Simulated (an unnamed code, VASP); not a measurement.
# Cross-check of NiO between VASP and the unnamed code, part 2 of 2

One calculation is typed for both programs; each brings its own data sets and cutoff. How far apart do they land?

VASP 6.6.1 and the unnamed code.

So far: Starting point; VASP: single point, r2SCAN.

## Step 3: unnamed code: single point, r2SCAN

Level of this step: the unnamed code beside VASP: Kohn-Sham DFT, plane waves, r2SCAN (unnamed code).

The unnamed code runs on its default PAW (the set named soft_2) files.

The same cell, functional, mesh and smearing now go to the unnamed code, which takes its cutoff from its data sets.

The input, input.yaml:

```yaml
crystal:
  lattice:
    - [0.0, 6.2577049242, 6.2577049242]
    - [6.2577049242, 0.0, 6.2577049242]
    - [6.2577049242, 6.2577049242, 0.0]
  atoms:
    - { symbol: Ni, position: [0.0, 0.0, 0.0], spin: 1.0 }
    - { symbol: Ni, position: [0.0, 0.0, 0.3333333333], spin: 1.0 }
    - { symbol: Ni, position: [0.0, 0.0, 0.6666666667], spin: 1.0 }
    - { symbol: Ni, position: [0.0, 0.3333333333, 0.0], spin: 1.0 }
    - { symbol: Ni, position: [0.0, 0.3333333333, 0.3333333333], spin: 1.0 }
    - { symbol: Ni, position: [0.0, 0.3333333333, 0.6666666667], spin: 1.0 }
    - { symbol: Ni, position: [0.0, 0.6666666667, 0.0], spin: 1.0 }
    - { symbol: Ni, position: [0.0, 0.6666666667, 0.3333333333], spin: 1.0 }
    - { symbol: Ni, position: [0.0, 0.6666666667, 0.6666666667], spin: 1.0 }
    - { symbol: Ni, position: [0.3333333333, 0.0, 0.0], spin: 1.0 }
    - { symbol: Ni, position: [0.3333333333, 0.0, 0.3333333333], spin: 1.0 }
    - { symbol: Ni, position: [0.3333333333, 0.0, 0.6666666667], spin: 1.0 }
    - { symbol: Ni, position: [0.3333333333, 0.3333333333, 0.0], spin: 1.0 }
    - { symbol: Ni, position: [0.3333333333, 0.3333333333, 0.3333333333], spin: 1.0 }
    - { symbol: Ni, position: [0.3333333333, 0.3333333333, 0.6666666667], spin: 1.0 }
    - { symbol: Ni, position: [0.3333333333, 0.6666666667, 0.0], spin: 1.0 }
    - { symbol: Ni, position: [0.3333333333, 0.6666666667, 0.3333333333], spin: 1.0 }
    - { symbol: Ni, position: [0.3333333333, 0.6666666667, 0.6666666667], spin: 1.0 }
    - { symbol: Ni, position: [0.6666666667, 0.0, 0.0], spin: 1.0 }
    - { symbol: Ni, position: [0.6666666667, 0.0, 0.3333333333], spin: 1.0 }
    - { symbol: Ni, position: [0.6666666667, 0.0, 0.6666666667], spin: 1.0 }
    - { symbol: Ni, position: [0.6666666667, 0.3333333333, 0.0], spin: 1.0 }
    - { symbol: Ni, position: [0.6666666667, 0.3333333333, 0.3333333333], spin: 1.0 }
    - { symbol: Ni, position: [0.6666666667, 0.3333333333, 0.6666666667], spin: 1.0 }
    - { symbol: Ni, position: [0.6666666667, 0.6666666667, 0.0], spin: 1.0 }
    - { symbol: Ni, position: [0.6666666667, 0.6666666667, 0.3333333333], spin: 1.0 }
    - { symbol: Ni, position: [0.6666666667, 0.6666666667, 0.6666666667], spin: 1.0 }
    - { symbol: O, position: [0.1666666667, 0.1666666667, 0.1666666667] }
    - { symbol: O, position: [0.1666666667, 0.1666666667, 0.5] }
    - { symbol: O, position: [0.1666666667, 0.1666666667, 0.8333333333] }
    - { symbol: O, position: [0.1666666667, 0.5, 0.1666666667] }
    - { symbol: O, position: [0.1666666667, 0.5, 0.5] }
    - { symbol: O, position: [0.1666666667, 0.5, 0.8333333333] }
    - { symbol: O, position: [0.1666666667, 0.8333333333, 0.1666666667] }
    - { symbol: O, position: [0.1666666667, 0.8333333333, 0.5] }
    - { symbol: O, position: [0.1666666667, 0.8333333333, 0.8333333333] }
    - { symbol: O, position: [0.5, 0.1666666667, 0.1666666667] }
    - { symbol: O, position: [0.5, 0.1666666667, 0.5] }
    - { symbol: O, position: [0.5, 0.1666666667, 0.8333333333] }
    - { symbol: O, position: [0.5, 0.5, 0.1666666667] }
    - { symbol: O, position: [0.5, 0.5, 0.5] }
    - { symbol: O, position: [0.5, 0.5, 0.8333333333] }
    - { symbol: O, position: [0.5, 0.8333333333, 0.1666666667] }
    - { symbol: O, position: [0.5, 0.8333333333, 0.5] }
    - { symbol: O, position: [0.5, 0.8333333333, 0.8333333333] }
    - { symbol: O, position: [0.8333333333, 0.1666666667, 0.1666666667] }
    - { symbol: O, position: [0.8333333333, 0.1666666667, 0.5] }
    - { symbol: O, position: [0.8333333333, 0.1666666667, 0.8333333333] }
    - { symbol: O, position: [0.8333333333, 0.5, 0.1666666667] }
    - { symbol: O, position: [0.8333333333, 0.5, 0.5] }
    - { symbol: O, position: [0.8333333333, 0.5, 0.8333333333] }
    - { symbol: O, position: [0.8333333333, 0.8333333333, 0.1666666667] }
    - { symbol: O, position: [0.8333333333, 0.8333333333, 0.5] }
    - { symbol: O, position: [0.8333333333, 0.8333333333, 0.8333333333] }
hamiltonian:
  xc: r2scan
  pseudopotentials: { kind: paw }
magnetization:
  spin_polarized: true
kpoints:
  mp_grid: { grid: [2, 2, 2] }
scf:
  occupations: { method: gaussian, width: 0.05 }
  n_extra_bands: 32
output:
  forces: true
  stress: true
  eigenvalues: true
```

Run with:

```console
$ dft run input.yaml --threads 8 --pin off --max-ram 18432MiB --backend cpu --events-out ev --progress --plain --runs-dir out
```

Numbers of over 12 decimals in the logs are rounded to 6 here.

The log of the run:

```text
Warning: the band count 356 (scf.n_extra_bands) hosts the net moment |M| = 27.0000 μB (N_el = 648) but caps the reachable moment at 2·n_bands − N_el = 64.0000 μB, below the 405 bands that the automatic rule leaves for it — a moment growing past the seed, or the majority channel's smearing tail, pins there with fewer empty majority states than that count leaves; raise or omit scf.n_extra_bands unless the cap is intended
scf.n_extra_bands = 32 over 324 filled bands (N_el = 648.0): the run solves 356 bands
Engine: dft, aarch64-unknown-linux-gnu
Pseudopotentials: kind: paw
Pseudopotential: Ni, paw, valence charge 18, recommended cutoff 500 eV (meta_gga), Ni.paw
Pseudopotential: O, paw, valence charge 6, recommended cutoff 500 eV (meta_gga), O.paw
Functional definition: r2SCAN
  parameter k0 = 0.174
  parameter k1 = 0.065
  parameter a1 = 4.9479
  exchange = r2scan_x(k0 = k0, k1 = k1, a1 = a1)
  correlation = r2scan_c
Crystal: 54 atoms, lattice volume = 490.089 Å³
Basis set: ecut = 500 eV, 12387 PW (Γ), exchange–correlation on 288×288×288 points (64 copies of the dense FFT grid, shifted against one another)
Bands: 356, of which v1, the nominal top of the filled ones, is band 324 counted from 1 (323 counted from 0)
Symmetry: 1296 space group operations
Space group: Fm-3m (ITA 225), of the structure as read, at distance tolerance 7.9e-5 Å
Magnetic group: BNS 225.116 (UNI 1618), of the structure as read, at distance tolerance 7.9e-5 Å
k-points: 3 of 8
Non-local potential: Ni, projectors of the file, l = 0: 3, l = 1: 2, l = 2: 3, l = 3: 1
Non-local potential: O, projectors of the file, l = 0: 2, l = 1: 2, l = 2: 1
PAW form: soft (Blöchl's): semilocal exchange-correlation on the pseudo side does not see the compensation charge
PAW frozen core: Ni, regenerated for the run's functional (the file was generated under x = pbe(κ = 0.804, μ = 0.219515), c = pbe(β = 0.066725))
PAW frozen core: O, regenerated for the run's functional (the file was generated under x = pbe(κ = 0.804, μ = 0.219515), c = pbe(β = 0.066725))
PAW one-centre angular grid: Ni, 590 points (default); XC on 160 Gauss nodes
PAW one-centre angular grid: O, 302 points (default); XC on 160 Gauss nodes
Initial density: superposition of atomic densities (chi_scale 0.1, normalization cell, long waves kept (reshape's long-wave potential 0.00 eV rms))
Starting moments: Σ|m| = 27 μB on 27 of 54 sites
Initial wavefunctions: pseudopotential atomic-orbital guess
Functional: x = r2scan, c = r2scan; τ floored in thin density (d = 2e-4 eV/Å³)
SCF iter   1: F=—  HF=-173106.446162 eV  |F-HF|=—  |Δ(HF+E_count)|=         —  Δρ=1.41e-1 (↑1.31e-1 ↓1.41e-1)  dr2=2.33e2  dr2_τ=4.09e-1  dr2_m=3.26e0  M=29.408 μB ∫|m|=29.408 μB  β_m=1.00  ethr=3.10e-3  ⟨swp⟩=4.3  Hψ=8968  notcnv=0  defer=2
Mixer restart at iter 1: flushing history
preconditioner: auto → Kerker (q_TF=auto, 2.858 Å⁻¹)  [metal: Δε(μ)=0.019 eV  Ē_g=6.452 eV  σ=0.050 eV  W_gap=0.21  n_scr=180 (ndim 8)  ℏωp=34.9 eV  f_vac=0.000  D(μ)=89.50/eV (n_scr^D=1590)]
spin=Collinear: Kerker preconditioning applied to the charge; magnetization (m = ρ↑ − ρ↓) channel mixes plain (no charge-response kernel on spin).
SCF iter   2: F=—  HF=-173126.890846 eV  |F-HF|=—  |Δ(HF+E_count)|=    2.04e1  Δρ=7.99e-2 (↑7.99e-2 ↓5.15e-2)  dr2=2.93e1  dr2_τ=6.98e-1  dr2_m=8.31e0  M=39.618 μB ∫|m|=39.728 μB  β_m=0.70  ethr=3.10e-3  ⟨swp⟩=4.0  Hψ=4969  notcnv=0  defer=48  κ⁻¹=1.0e0(r=1)
SCF iter   3: F=—  HF=-173141.559375 eV  |F-HF|=—  |Δ(HF+E_count)|=    1.47e1  Δρ=4.52e-2 (↑4.52e-2 ↓3.74e-2)  dr2=7.12e0  dr2_τ=1.21e-1  dr2_m=3.72e0  M=46.454 μB ∫|m|=46.658 μB  β_m=1.00  ethr=3.10e-3  ⟨swp⟩=3.0  Hψ=3480  notcnv=0  defer=53  κ⁻¹=2.7e-2(r=2)
SCF iter   4: F=—  HF=-173150.926244 eV  |F-HF|=—  |Δ(HF+E_count)|=    9.37e0  Δρ=1.37e-2 (↑1.37e-2 ↓1.36e-2)  dr2=1.64e0  dr2_τ=2.23e-2  dr2_m=2.72e-2  M=52.737 μB ∫|m|=53.030 μB  β_m=1.00  ethr=1.10e-3  ⟨swp⟩=2.7  Hψ=3497  notcnv=0  defer=53  κ⁻¹=4.1e-3(r=3)
SCF iter   5: F=—  HF=-173159.265081 eV  |F-HF|=—  |Δ(HF+E_count)|=    8.34e0  Δρ=9.26e-3 (↑6.54e-3 ↓9.26e-3)  dr2=6.02e-1  dr2_τ=6.38e-3  dr2_m=3.00e-2  M=54.000 μB ∫|m|=54.376 μB  β_m=1.00  ethr=2.52e-4  ⟨swp⟩=2.7  Hψ=4905  notcnv=0  defer=49  κ⁻¹=1.7e-3(r=4)
SCF iter   6: F=—  HF=-173162.492722 eV  |F-HF|=—  |Δ(HF+E_count)|=    3.23e0  Δρ=4.80e-3 (↑4.59e-3 ↓4.80e-3)  dr2=2.42e-1  dr2_τ=2.82e-3  dr2_m=6.84e-3  M=54.000 μB ∫|m|=54.473 μB  β_m=1.00  ethr=9.29e-5  ⟨swp⟩=2.5  Hψ=4340  notcnv=0  defer=49  κ⁻¹=4.6e-5(r=5)
SCF iter   7: F=—  HF=-173162.549628 eV  |F-HF|=—  |Δ(HF+E_count)|=         —  Δρ=7.87e-3 (↑7.31e-3 ↓7.87e-3)  dr2=2.96e-2  dr2_τ=5.12e-3  dr2_m=2.30e-1  M=54.000 μB ∫|m|=54.408 μB  β_m=1.00  ethr=3.74e-5  ⟨swp⟩=2.0  Hψ=4223  notcnv=0  defer=49
Mixer restart at iter 7: flushing history
SCF iter   8: F=—  HF=-173162.622432 eV  |F-HF|=—  |Δ(HF+E_count)|=   7.28e-2  Δρ=2.16e-3 (↑1.86e-3 ↓2.16e-3)  dr2=2.05e-2  dr2_τ=7.37e-4  dr2_m=9.72e-4  M=54.000 μB ∫|m|=54.446 μB  β_m=1.00  ethr=4.57e-6  ⟨swp⟩=2.2  Hψ=3720  notcnv=0  defer=49  κ⁻¹=1.0e0(r=1)
[...]
SCF iter  16: F=—  HF=-173162.806400 eV  |F-HF|=—  |Δ(HF+E_count)|=   2.59e-6  Δρ=1.53e-5 (↑9.79e-6 ↓1.53e-5)  dr2=9.61e-7  dr2_τ=1.47e-8  dr2_m=9.08e-8  M=54.000 μB ∫|m|=54.462 μB  β_m=1.00  ethr=2.45e-10  ⟨swp⟩=2.5  Hψ=3983  notcnv=0  defer=49  κ⁻¹=9.4e-6(r=8)
SCF iter  17: F=—  HF=-173162.806402 eV  |F-HF|=—  |Δ(HF+E_count)|=   2.08e-6  Δρ=6.23e-6 (↑6.23e-6 ↓5.87e-6)  dr2=1.48e-7  dr2_τ=2.99e-9  dr2_m=7.82e-10  M=54.000 μB ∫|m|=54.462 μB  β_m=1.00  ethr=1.48e-10  ⟨swp⟩=2.0  Hψ=4079  notcnv=0  defer=49  κ⁻¹=1.1e-6(r=8)
SCF iter  18: F=—  HF=-173162.806406 eV  |F-HF|=—  |Δ(HF+E_count)|=   3.86e-6  Δρ=2.00e-6 (↑1.98e-6 ↓2.00e-6)  dr2=3.75e-8  dr2_τ=3.75e-10  dr2_m=2.30e-10  M=54.000 μB ∫|m|=54.462 μB  β_m=1.00  ethr=2.28e-11  ⟨swp⟩=2.3  Hψ=4087  notcnv=0  defer=49  κ⁻¹=5.6e-6(r=8)
SCF iter  19: F=—  HF=-173162.806406 eV  |F-HF|=—  |Δ(HF+E_count)|=   2.47e-7  Δρ=1.29e-6 (↑1.18e-6 ↓1.29e-6)  dr2=1.14e-8  dr2_τ=3.99e-10  dr2_m=1.37e-10  M=54.000 μB ∫|m|=54.462 μB  β_m=1.00  ethr=5.79e-12  ⟨swp⟩=2.0  Hψ=4080  notcnv=0  defer=49  κ⁻¹=5.7e-6(r=8)
SCF iter  20: F=-173162.806406 eV  HF=-173162.806406 eV  |F-HF|=5.03e-9  |Δ(HF+E_count)|=   2.75e-7  Δρ=5.72e-7 (↑4.63e-7 ↓5.72e-7)  dr2=2.03e-9  dr2_τ=4.21e-11  dr2_m=2.49e-11  M=54.000 μB ∫|m|=54.462 μB  ethr=1.75e-12  ⟨swp⟩=7.7  Hψ=8299  notcnv=0
SCF 1 converged in 20 iterations: F = -173162.806406 eV  dr2 = 2.03e-9
  greatest PAW one-centre occupation: 1.003 electrons in one spin orbital (limit 2), on the Ni atom at site 26 (counted from 0), in its partial waves of l = 1
this state was not tested for a lower state beside it, because the mixer in use, unlike msr1, does not test its closes by its own steps (another_mixer; see scf.mixing.algorithm and scf.lower_state_search)
SCF converged after 20 iterations
Magnetization: 54.0000 μB (351.0000 up, 297.0000 down)
Absolute magnetization: 54.4113 μB (∫|ρ↑−ρ↓|, with the PAW one-centre terms)
Spin contamination: 0.0681 ħ² per cell (⟨S²⟩ above its minimum at these occupations)
Per-site moments (μB) at R_I (Å): [(1.667433, 0.860434), (1.667433, 0.860434), (1.667433, 0.860434), (1.667433, 0.860434), (1.667433, 0.860434), (1.667433, 0.860434), (1.667433, 0.860434), (1.667433, 0.860434), (1.667433, 0.860434), (1.667433, 0.860434), (1.667433, 0.860434), (1.667433, 0.860434), (1.667433, 0.860434), (1.667433, 0.860434), (1.667433, 0.860434), (1.667433, 0.860434), (1.667433, 0.860434), (1.667433,  [...]
Free energy (F): -173162.806406 eV
Harris-Foulkes:  -173162.806406 eV  (|F-HF|=5.03e-9)
Internal energy: -173162.806406 eV  (E = F + TS)
E sigma→0 (E₀):  -173162.806406 eV
Fermi energy:    14.527998 eV
--- Per-component energies (eV) ---
  E_band       = -9709.147549
  E_kinetic    = 12196.763638
  E_local      = -107861.852052  (includes V_loc(G=0)·N_el)
  E_nonlocal   = 18809.323689
  E_hartree    = 44453.552935
  E_xc         = -4048.607790
  E_vxc        = -5889.836417  (∫ρ·V_xc dr)
  E_paw        = -48823.481078  (= ΣΔE_a)
  E_vpaw       = -16260.165939  (= ΣTr[D̂ρ^β])
  E_aug_tail   = 0.029074  (compensation charges beyond the density's cutoff)
  E_vtau       = 389.473375  (kinetic-family band-sum trace: ∫τ·v_τ [+ j·A + Jᵃ·Aᵃ] dr)
  E_ewald      = -87879.570564
  E_core_change = -8.964257  (= ΣΔE_core)
  E_smearing   = -0.000000  (= −TS)
  E_closure    = -0.000000  (closes the sum)
  Σ components = -173162.806406   (vs F -173162.806406, Δ=0.00e0)
--- Forces (eV/Å), atoms counted from 1 ---
  atom   1  Ni     0.00000000     0.00000000     0.00000000
  atom   2  Ni    -0.00000000     0.00000000     0.00000000
  atom   3  Ni     0.00000000     0.00000000    -0.00000000
  atom   4  Ni    -0.00000000     0.00000000     0.00000000
  atom   5  Ni    -0.00000000    -0.00000000     0.00000000
  atom   6  Ni    -0.00000000     0.00000000     0.00000000
  atom   7  Ni     0.00000000    -0.00000000     0.00000000
  atom   8  Ni    -0.00000000    -0.00000000    -0.00000000
  atom   9  Ni    -0.00000000    -0.00000000    -0.00000000
  atom  10  Ni    -0.00000000    -0.00000000    -0.00000000
  atom  11  Ni    -0.00000000    -0.00000000    -0.00000000
  atom  12  Ni     0.00000000    -0.00000000    -0.00000000
  atom  13  Ni    -0.00000000     0.00000000     0.00000000
  atom  14  Ni    -0.00000000    -0.00000000     0.00000000
  atom  15  Ni    -0.00000000     0.00000000     0.00000000
  atom  16  Ni    -0.00000000    -0.00000000     0.00000000
  atom  17  Ni    -0.00000000    -0.00000000    -0.00000000
  atom  18  Ni     0.00000000    -0.00000000     0.00000000
  atom  19  Ni    -0.00000000    -0.00000000     0.00000000
  atom  20  Ni    -0.00000000    -0.00000000     0.00000000
  atom  21  Ni    -0.00000000    -0.00000000     0.00000000
  atom  22  Ni    -0.00000000     0.00000000     0.00000000
  atom  23  Ni    -0.00000000    -0.00000000    -0.00000000
  atom  24  Ni    -0.00000000     0.00000000     0.00000000
[...]
atom  47  O     -0.00000000     0.00000000    -0.00000000
  atom  48  O     -0.00000000     0.00000000    -0.00000000
  atom  49  O      0.00000000     0.00000000     0.00000000
  atom  50  O     -0.00000000    -0.00000000    -0.00000000
  atom  51  O     -0.00000000     0.00000000     0.00000000
  atom  52  O      0.00000000     0.00000000    -0.00000000
  atom  53  O     -0.00000000     0.00000000     0.00000000
  atom  54  O     -0.00000000    -0.00000000     0.00000000
  max |Σ_I F_I| component: 8.15e-25 eV/Å
--- Stress (GPa, compression-positive) ---
        2.673822      -0.000000      -0.000000
        0.000000       2.673822      -0.000000
        0.000000      -0.000000       2.673822
  P = ⅓ Tr σ = 2.6738 GPa (26.738 kbar)
--- Band table (eV; the first three rows and the last of 6) ---
  k-point 0 ↑: bands = [... 320 lower, 12.2424, 12.2424, 12.2424, 13.1991, 13.1991, 13.1991, 13.1991, 13.1991, ... 28 higher]
  k-point 1 ↑: bands = [... 320 lower, 12.6291, 12.6291, 12.6291, 12.6291, 12.6291, 12.8169, 12.8169, 12.8169, ... 28 higher]
  k-point 2 ↑: bands = [... 320 lower, 12.2600, 12.2600, 12.2600, 13.1633, 13.1633, 13.1633, 13.1633, 13.1633, ... 28 higher]
  k-point 2 ↓: bands = [... 320 lower, 16.3419, 16.3419, 16.3419, 16.9668, 16.9668, 16.9668, 16.9668, 16.9668, ... 28 higher]
```

It took 2 min on 8 threads of Arm Neoverse N1, shared host; peak memory 6.7 GiB; 15 min of CPU time.

Reading the cycles: dr2 is the Hartree energy of the density residual (eV), the measure of convergence; HF is the Harris–Foulkes estimate of the energy, which meets the free energy F at convergence.

The run ends at a pressure of 2.67 GPa.

## Step 4: Comparison

Known differences besides the PAW data sets themselves: VASP keeps PBE cores, the unnamed code makes them for the functional; the data sets hold 648 valence electrons in the unnamed code (default PAW (the set named soft_2) files) and 432 in VASP; the cutoff is 500 eV in the unnamed code and 400 eV in VASP (PREC = Accurate, projectors in real space). Total energies have different zeros and are not compared.

Compared:

| quantity | unnamed code | VASP | difference |
| --- | --- | --- | --- |
| pressure (GPa) | 2.67 | -2.93 | +5.60 |
| gap on the k mesh (eV) | 0.782 | 0.707 | +0.075 |

The unnamed code's pressure holds a Pulay correction of 0.28 GPa; VASP's holds none.

## Step 5: Further runs

The difference is large enough to ask for its cause, so further runs change the set-up of one program at a time, as the table lists.

| run | difference in pressure (GPa) |
| --- | --- |
| as above | 5.6 |
| cores kept as stored, as VASP does | 5.6 |
| unnamed code's larger PAW set (cutoff 1080 eV) | 5.5 |

Wall times of the further runs, in the table's order: the unnamed code 2 min and the unnamed code 6.1 min, on 8 threads of Arm Neoverse N1, shared host.

## Step 6: Results

- difference in pressure (single point, r2SCAN): 5.6 GPa
- difference in gap on the k mesh (single point, r2SCAN): 0.075 eV

What this shows: The difference in pressure is 5.6 GPa (single point, r2SCAN), beyond the 1 GPa picked in this series as the mark of a large difference. For single point, r2SCAN: no further run halves the difference in pressure; only the unnamed code's side was varied. 1 further run on this material is not shown. How closely two codes agree says nothing of how well the functional describes the real material.

[Lines on the potential files, build, host, timing and source positions are cut from VASP's logs without a mark.]

[Logs are printed without paths, hosts, clocks, repeated set-up lines and the standing remarks that a program may print on its own settings, such as how far it seeks lower states.]

[Hosts, paths, dates, database ids (printed as entryN), source tags and the programs' standing remarks are cut or masked in the printed files.]
